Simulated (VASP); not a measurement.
# SrMg (P4/mmm) in VASP: further runs

The runs below take SrMg through single point, with PBEsol.

All numbers are computed with VASP 6.6.1; they aren't measurements. Logs are shortened: lines on timing, memory, paths and dates and some standing lists are left out, and cuts for length are marked.

### Step 1. The cell of the first run

It takes space group P4/mmm (No. 123, tetragonal). Conventional cell: a = 4.502 Å, b = 4.502 Å, c = 2.926 Å, α = 90.00°, β = 90.00°, γ = 90.00°. Within 3.9 Å of Sr (site symmetry 4/mmm) lie 2 Sr at 2.93 Å and 8 Mg at 3.50 Å. Mg (site symmetry 4/mmm) has 2 Mg at 2.93 Å and 8 Sr at 3.50 Å within 3.9 Å.

### Step 2. Single point, PBEsol

INCAR

```
SYSTEM = SrMg
PREC = Accurate
ENCUT = 520
EDIFF = 1E-6
ISMEAR = 0
SIGMA = 0.15
LREAL = .FALSE.
LASPH = .TRUE.
NELM = 100
ALGO = Fast
ISIF = 2
LWAVE = .FALSE.
LCHARG = .TRUE.
GGA = PS
LELF = .TRUE.
LVHAR = .TRUE.
NBANDS = 13
```

KPOINTS

```
regular mesh
0
G
  14 14 14
  0 0 0
```

POSCAR

```
SrMg
1.0
    4.5022211257      0.0000000000      0.0000000000
    0.0000000000      4.5022211257      0.0000000000
    0.0000000000      0.0000000000      2.9264437317
Sr Mg
1 1
Direct
    0.5000000000      0.5000000000      0.5000000000
    0.0000000000      0.0000000000      0.0000000000
```

Potentials or basis: VASP PAW PBE potentials, release 64 (Sr_sv, Mg).

The run is started by

```sh
$ cat potpaw_PBE.64/Sr_sv/POTCAR potpaw_PBE.64/Mg/POTCAR > POTCAR
$ mpirun -np 1 vasp_std > vasp.out
```

OUTCAR:

```text
SYSTEM = SrMg
   PREC = Accurate
   ENCUT = 520
   EDIFF = 1E-6
   ISMEAR = 0
   LREAL = .FALSE.
   LASPH = .TRUE.
   NELM = 100
   ISIF = 2
   GGA = PS

 ion  position               nearest neighbor table
   1  0.500  0.500  0.500-   2 3.50   2 3.50   2 3.50   2 3.50   2 3.50   2 3.50   2 3.50   2 3.50

   2  0.000  0.000  0.000-   1 3.50   1 3.50   1 3.50   1 3.50   1 3.50   1 3.50   1 3.50   1 3.50

  LATTYP: Found a simple tetragonal cell.
 ALAT       =     4.5022211257
 C/A-ratio  =     0.6500000000

  Lattice vectors:

 A1 = (   4.5022211257,   0.0000000000,   0.0000000000)
 A2 = (   0.0000000000,   4.5022211257,   0.0000000000)
 A3 = (   0.0000000000,   0.0000000000,   2.9264437317)

Analysis of symmetry for initial positions (statically):
=====================================================================
 Subroutine PRICEL returns:
 Original cell was already a primitive cell.

 Routine SETGRP: Setting up the symmetry group for a
 simple tetragonal supercell.

 Subroutine GETGRP returns: Found 16 space group operations
 (whereof 16 operations were pure point group operations)
 out of a pool of 16 trial point group operations.

The static configuration has the point symmetry D_4h.

Analysis of symmetry for dynamics (positions and initial velocities):
=====================================================================
 Subroutine PRICEL returns:
 Original cell was already a primitive cell.

 Routine SETGRP: Setting up the symmetry group for a
 simple tetragonal supercell.

 Subroutine GETGRP returns: Found 16 space group operations
 (whereof 16 operations were pure point group operations)
 out of a pool of 16 trial point group operations.

The dynamic configuration has the point symmetry D_4h.

 Subroutine INISYM returns: Found 16 space group operations
 (whereof 16 operations are pure point group operations),
 and found     1 'primitive' translations

----------------------------------------------------------------------------------------

                                     Primitive cell

  volume of cell :      59.3190

  direct lattice vectors                    reciprocal lattice vectors
     4.502221126  0.000000000  0.000000000     0.222112591  0.000000000  0.000000000
     0.000000000  4.502221126  0.000000000     0.000000000  0.222112591  0.000000000
     0.000000000  0.000000000  2.926443732     0.000000000  0.000000000  0.341711679

  length of vectors
     4.502221126  4.502221126  2.926443732     0.222112591  0.222112591  0.341711679

  position of ions in fractional coordinates (direct lattice)
     0.500000000  0.500000000  0.500000000
     0.000000000  0.000000000  0.000000000

  ion indices of the primitive-cell ions
   primitive index   ion index
                 1           1
                 2           2

----------------------------------------------------------------------------------------

 KPOINTS: regular mesh

Automatic generation of k-mesh.
 Grid dimensions read from file:
 generate k-points for:   14   14   14

 Generating k-lattice:

  Cartesian coordinates                     Fractional coordinates (reciprocal lattice)
     0.015865185  0.000000000  0.000000000     0.071428571  0.000000000  0.000000000
     0.000000000  0.015865185  0.000000000     0.000000000  0.071428571  0.000000000
     0.000000000  0.000000000  0.024407977     0.000000000  0.000000000  0.071428571

  Length of vectors
     0.015865185  0.015865185  0.024407977

  Shift w.r.t. Gamma in fractional coordinates (k-lattice)
     0.000000000  0.000000000  0.000000000

 Subroutine IBZKPT returns following result:
 ===========================================

 Found    288 irreducible k-points:

 Following reciprocal coordinates:
            Coordinates               Weight
  0.000000  0.000000  0.000000      1.000000
  0.071429  0.000000  0.000000      4.000000
  0.142857  0.000000  0.000000      4.000000
  0.214286  0.000000  0.000000      4.000000
  0.285714  0.000000  0.000000      4.000000
  0.357143  0.000000  0.000000      4.000000
[... 16 lines left out ...]
  0.285714  0.214286  0.000000      8.000000
  0.357143  0.214286  0.000000      8.000000
 [... further k-points ...]
   k-points           NKPTS =    288   k-points in BZ     NKDIM =    288   number of bands    NBANDS=     13
   number of dos      NEDOS =    301   number of ions     NIONS =      2
   total plane-waves  NPLWV =  31104
   dimension x,y,z NGX =    36 NGY =   36 NGZ =   24
   dimension x,y,z NGXF=    72 NGYF=   72 NGZF=   48
   ions per type =               1   1
   NGX,Y,Z   is equivalent  to a cutoff of  13.29, 13.29, 13.63 a.u.
   NGXF,Y,Z  is equivalent  to a cutoff of  26.59, 26.59, 27.27 a.u.
 SYSTEM =  SrMg
   PREC   = accura    normal or accurate (medium, high low for compatibility)
   ISTART =      0    job   : 0-new  1-cont  2-samecut
   ICHARG =      2    charge: 1-file 2-atom 10-const
   ISPIN  =      1    spin polarized calculation?
   LNONCOLLINEAR =      F non collinear calculations
   LSORBIT =      F    spin-orbit coupling
   LASPH  =      T    aspherical Exc in radial PAW
   ENCUT  =  520.0 eV  38.22 Ry    6.18 a.u.   8.37  8.37  5.44*2*pi/ulx,y,z
   NELM   =    100;   NELMIN=  2; NELMDL= -5     # of ELM steps
   EDIFF  = 0.1E-05   stopping-criterion for ELM
   LREAL  =      F    real-space projection
   EDIFFG = 0.1E-04   stopping-criterion for IOM
   NSW    =      0    number of steps for IOM
   IBRION =     -1    ionic relax: 0-MD 1-quasi-New 2-CG
   NFREE  =      0    steps in history (QN), initial steepest desc. (CG)
   ISIF   =      2    stress and relaxation
   ISYM   =      2    0-nonsym 1-usesym 2-fastsym
   POTIM  = 0.5000    time-step for ionic-motion
   TEBEG  =    0.0;   TEEND  =   0.0 temperature during run
   PSTRESS=    0.0 pullay stress
   NELECT =      12.0000    total number of electrons
   NUPDOWN=      -1.0000    fix difference up-down
   EMIN   =  10.00;   EMAX   =-10.00  energy-range for DOS
   EFERMI =   0.00;   METHOD = LEGACY
   ISMEAR =     0;   SIGMA  =   0.15  broadening in eV -4-tet -1-fermi 0-gaus
   EFERMI_NEDOS =   21; number of points for ismear=-14 and -15
   IALGO  =     68    algorithm
   IMIX   =      4    mixing-type and parameters
     AMIX     =   0.40;   BMIX     =  1.00
     AMIX_MAG =   1.60;   BMIX_MAG =  1.00
  volume/ion in A,a.u.               =      29.66       200.15
  Fermi-wavevector in a.u.,A,eV,Ry     =   0.961031  1.816085 12.566071  0.923580
  Thomas-Fermi vector in A             =   2.090367
   LORBIT       =      0    0 simple, 1 ext, 2 COOP (PROOUT), +10 PAW based schemes
   GGA     = PS    functional components
   LHFCALC =     F    Hartree Fock is set to
   AEXX    =    0.0000 exact exchange contribution
   IVDW    =     0    specifies the selected vdW correction
   LEPSILON=     F    determine dielectric tensor
   LRPA    =     F    only Hartree local field effects (RPA)
 non-spin polarized calculation
 RMM-DIIS sequential band-by-band and
 Gauss-broadening in eV      SIGMA  =   0.15
  energy-cutoff  :      520.00
  volume of cell :       59.32
 maximum number of plane-waves:      1624
 NGX is ok and might be reduce to    36
   NGX = 17   NGY = 17   NGZ = 11

 number of electron      12.0000000 magnetization

 Free energy of the ion-electron system (eV)
  ---------------------------------------------------
  ext. energy  EPLUGINS =         0.00000000
  ---------------------------------------------------
  free energy    TOTEN  =        -2.85498832 eV

  energy without entropy =       -2.82955138  energy(sigma->0) =       -2.84226985

 E-fermi :   2.5783     XC(G=0):  -8.7071

 val. band max:        2.5758652064   @ k =   0.3571   0.3571   0.5000
 cond. band min:       2.5789642880   @ k =   0.2857   0.2143   0.3571
 fundamental gap:      0.0030990817
 Fermi energy:         2.5782959547

 k-point     1 :       0.0000    0.0000    0.0000
  band No.  band energies     occupation
      1     -33.4339      2.00000
      2     -15.3495      2.00000
      3     -15.3495      2.00000
      4     -14.4184      2.00000
      5      -2.5893      2.00000
      6       2.6327      0.60814
      7       2.9351      0.00077
      8       4.8809      0.00000
      9       4.8809      0.00000
     10       5.5136      0.00000
     11       7.7993      0.00000
     12       9.9914      0.00000
     13       9.9914      0.00000

 k-point     2 :       0.0714    0.0000    0.0000
  band No.  band energies     occupation
      1     -33.4338      2.00000
      2     -15.3539      2.00000
      3     -15.3490      2.00000
      4     -14.4183      2.00000
      5      -2.5419      2.00000
      6       2.5750      1.02457
      7       2.9192      0.00131
      8       4.6091      0.00000
      9       4.8344      0.00000
     10       5.8324      0.00000
     11       7.9760      0.00000
     12       9.9603      0.00000
     13       9.9952      0.00000

 k-point     3 :       0.1429    0.0000    0.0000
  band No.  band energies     occupation
      1     -33.4334      2.00000
      2     -15.3665      2.00000
      3     -15.3479      2.00000
      4     -14.4180      2.00000
      5      -2.4015      2.00000
      6       2.3285      1.98149
      7       2.9388      0.00068
      8       4.2089      0.00000
      9       4.7909      0.00000
     10       6.3700      0.00000
     11       8.3720      0.00000
     12       9.8767      0.00000
     13      10.0061      0.00000
[... 305 lines left out ...]
 k-point    23 :       0.2857    0.2143    0.0000
  band No.  band energies     occupation
      1     -33.4312      2.00000
      2     -15.3997      2.00000
      3     -15.3777      2.00000
      4     -14.4160      2.00000
      5      -1.5498      2.00000
      6       1.5203      2.00000
      7       2.2993      1.99148
      8       3.3088      0.00000
      9       6.2666      0.00000
     10       6.8618      0.00000
     11       8.8768      0.00000
     12       9.6887      0.00000
     13       9.8341      0.00000

 k-point    24 :       0.3571    0.2143    0.0000
  band No.  band energies     occupation
      1     -33.4306      2.00000
      2     -15.4168      2.00000
      3     -15.3756      2.00000
      4     -14.4156      2.00000
      5      -1.2536      2.00000
      6       1.0409      2.00000
      7       2.4404      1.80648
      8       3.2381      0.00000
      9       6.3054      0.00000
     10       7.2635      0.00000
     11       8.4409      0.00000
     12       9.5975      0.00000
     13       9.8525      0.00000

 [... further k-points ...]
[... 5 lines left out ...]
  --------------------------------------------------------------------------------------
  -------------------------------------------------------------------------------------
  Total       -0.2253415     -0.2253415      6.1403482      0.0000000     -0.0000000      0.0000000
  in kB       -6.0863635     -6.0863635    165.8478169      0.0000000     -0.0000000      0.0000000
  external PRESSURE =      51.2250300 kB  Pullay stress =       0.0000000 kB

 VOLUME and BASIS-vectors are now :
 -----------------------------------------------------------------------------
  energy-cutoff  :      520.00
  volume of cell :       59.32
      direct lattice vectors                 reciprocal lattice vectors
     4.502221126  0.000000000  0.000000000     0.222112591  0.000000000  0.000000000
     0.000000000  4.502221126  0.000000000     0.000000000  0.222112591  0.000000000
     0.000000000  0.000000000  2.926443732     0.000000000  0.000000000  0.341711679

 POSITION                                       TOTAL-FORCE (eV/Angst)
 -----------------------------------------------------------------------------------
      2.25111      2.25111      1.46322         0.000000      0.000000      0.000000
      0.00000      0.00000      0.00000         0.000000      0.000000      0.000000
 -----------------------------------------------------------------------------------
    total drift:                                0.000000      0.000000      0.000000

  FREE ENERGIE OF THE ION-ELECTRON SYSTEM (eV)
  ---------------------------------------------------
  free  energy   TOTEN  =        -2.8549883222 eV

  energy  without entropy=       -2.8295513773  energy(sigma->0) =       -2.84226985
```

Wall time 94 s (1 thread of Intel Xeon 6975P-C (Granite Rapids), shared host); peak memory 0.38 GiB.

Results:

```yaml
Free_energy: -2.8550 eV
Pressure: 5.1 GPa
Band_gap_on_the_k_mesh: zero (band 6 reaches 3.90 eV, above the bottom of band 7 at 1.99 eV)
```

Stress tensor (GPa, compression positive):
```
-0.61  0.00  0.00
 0.00 -0.61  0.00
 0.00  0.00 16.58
```

Caveat: the PAW data sets were made with another functional, which shifts forces and pressure a little.

### Step 3. Single point, PBEsol

INCAR

```
SYSTEM = SrMg
PREC = Accurate
ENCUT = 520
EDIFF = 1E-6
ISMEAR = 0
SIGMA = 0.15
LREAL = .FALSE.
LASPH = .TRUE.
NELM = 80
ALGO = Fast
ISIF = 2
LWAVE = .FALSE.
LCHARG = .FALSE.
GGA = PS
NBANDS = 13
```

KPOINTS

```
Automatic mesh
0
G
  14 14 14
  0 0 0
```

POSCAR

```
SrMg
1.0
    3.4069638125      0.0000000000      0.0000000000
    0.0000000000      3.4069638125      0.0000000000
    0.0000000000      0.0000000000      5.1104457187
Sr Mg
1 1
Direct
    0.5000000000      0.5000000000      0.5000000000
    0.0000000000      0.0000000000      0.0000000000
```

Potentials or basis: VASP PAW PBE potentials, release 64 (Sr_sv, Mg).

The run is started by

```sh
$ cat potpaw_PBE.64/Sr_sv/POTCAR potpaw_PBE.64/Mg/POTCAR > POTCAR
$ mpirun -np 1 vasp_std > vasp.out
```

OUTCAR:

```text
SYSTEM = SrMg
   PREC = Accurate
   ENCUT = 520
   EDIFF = 1E-6
   ISMEAR = 0
   LREAL = .FALSE.
   LASPH = .TRUE.
   NELM = 80
   ISIF = 2
   GGA = PS

 ion  position               nearest neighbor table
   1  0.500  0.500  0.500-   2 3.51   2 3.51   2 3.51   2 3.51   2 3.51   2 3.51   2 3.51   2 3.51

   2  0.000  0.000  0.000-   1 3.51   1 3.51   1 3.51   1 3.51   1 3.51   1 3.51   1 3.51   1 3.51

  LATTYP: Found a simple tetragonal cell.
 ALAT       =     3.4069638125
 C/A-ratio  =     1.5000000000

  Lattice vectors:

 A1 = (   3.4069638125,   0.0000000000,   0.0000000000)
[... 566 lines left out ...]
     11       7.9111      0.00000
     12       8.5360      0.00000
     13      10.3370      0.00000

 [... further k-points ...]
[... 5 lines left out ...]
  --------------------------------------------------------------------------------------
  -------------------------------------------------------------------------------------
  Total        2.0165269      2.0165269      0.8635681      0.0000000     -0.0000000      0.0000000
  in kB       54.4654118     54.4654118     23.3245530      0.0000000     -0.0000000      0.0000000
  external PRESSURE =      44.0851256 kB  Pullay stress =       0.0000000 kB

 VOLUME and BASIS-vectors are now :
 -----------------------------------------------------------------------------
  energy-cutoff  :      520.00
  volume of cell :       59.32
      direct lattice vectors                 reciprocal lattice vectors
     3.406963812  0.000000000  0.000000000     0.293516472  0.000000000  0.000000000
     0.000000000  3.406963812  0.000000000     0.000000000  0.293516472  0.000000000
     0.000000000  0.000000000  5.110445719     0.000000000  0.000000000  0.195677648

 POSITION                                       TOTAL-FORCE (eV/Angst)
 -----------------------------------------------------------------------------------
      1.70348      1.70348      2.55522         0.000000      0.000000      0.000000
      0.00000      0.00000      0.00000         0.000000      0.000000      0.000000
 -----------------------------------------------------------------------------------
    total drift:                                0.000000      0.000000      0.000000

  FREE ENERGIE OF THE ION-ELECTRON SYSTEM (eV)
  ---------------------------------------------------
  free  energy   TOTEN  =        -3.3652476396 eV

  energy  without entropy=       -3.3429018731  energy(sigma->0) =       -3.35407476
```

OSZICAR:

```text
N       E                     dE             d eps       ncg     rms          rms(c)
DAV:   1     0.453403039819E+02    0.45340E+02   -0.56426E+03  7584   0.771E+02
DAV:   2    -0.497291828587E+00   -0.45838E+02   -0.44491E+02  9646   0.162E+02
DAV:   3    -0.337422653822E+01   -0.28769E+01   -0.28537E+01 12285   0.309E+01
DAV:   4    -0.347684182815E+01   -0.10262E+00   -0.10256E+00  9472   0.429E+00
DAV:   5    -0.347947646977E+01   -0.26346E-02   -0.26345E-02 11100   0.557E-01    0.189E+01
RMM:   6    -0.338427759493E+01    0.95199E-01   -0.49005E-02  7901   0.113E+00    0.103E+01
RMM:   7    -0.336708693308E+01    0.17191E-01   -0.49530E-02  9165   0.143E+00    0.599E-01
RMM:   8    -0.336505151687E+01    0.20354E-02   -0.62464E-03  9662   0.456E-01    0.107E-01
RMM:   9    -0.336518934808E+01   -0.13783E-03   -0.13277E-03 11632   0.177E-01    0.510E-02
RMM:  10    -0.336523055862E+01   -0.41211E-04   -0.31641E-04 12699   0.657E-02    0.305E-02
RMM:  11    -0.336524086660E+01   -0.10308E-04   -0.88385E-05 12363   0.399E-02    0.164E-02
RMM:  12    -0.336524499790E+01   -0.41313E-05   -0.39669E-05 11509   0.213E-02    0.769E-03
RMM:  13    -0.336524687395E+01   -0.18760E-05   -0.15063E-05 10052   0.145E-02    0.275E-03
RMM:  14    -0.336524763964E+01   -0.76569E-06   -0.79156E-06  8716   0.810E-03
   1 F= -.33652476E+01 E0= -.33540748E+01  d E =-.223458E-01
```

It took 4.7 min on 1 thread of Oxide Virtual Turin-like, shared host; peak memory 0.34 GiB.

What came out:

```yaml
Free_energy: -3.3652 eV
Pressure: 4.4 GPa
Band_gap_on_the_k_mesh: zero (band 6 reaches 3.88 eV, above the bottom of band 7 at 2.32 eV)
```

Stress tensor (GPa, compression positive):
```
5.45 0.00 0.00
0.00 5.45 0.00
0.00 0.00 2.33
```

Caveat: the PAW data sets were made with another functional, which shifts forces and pressure a little.
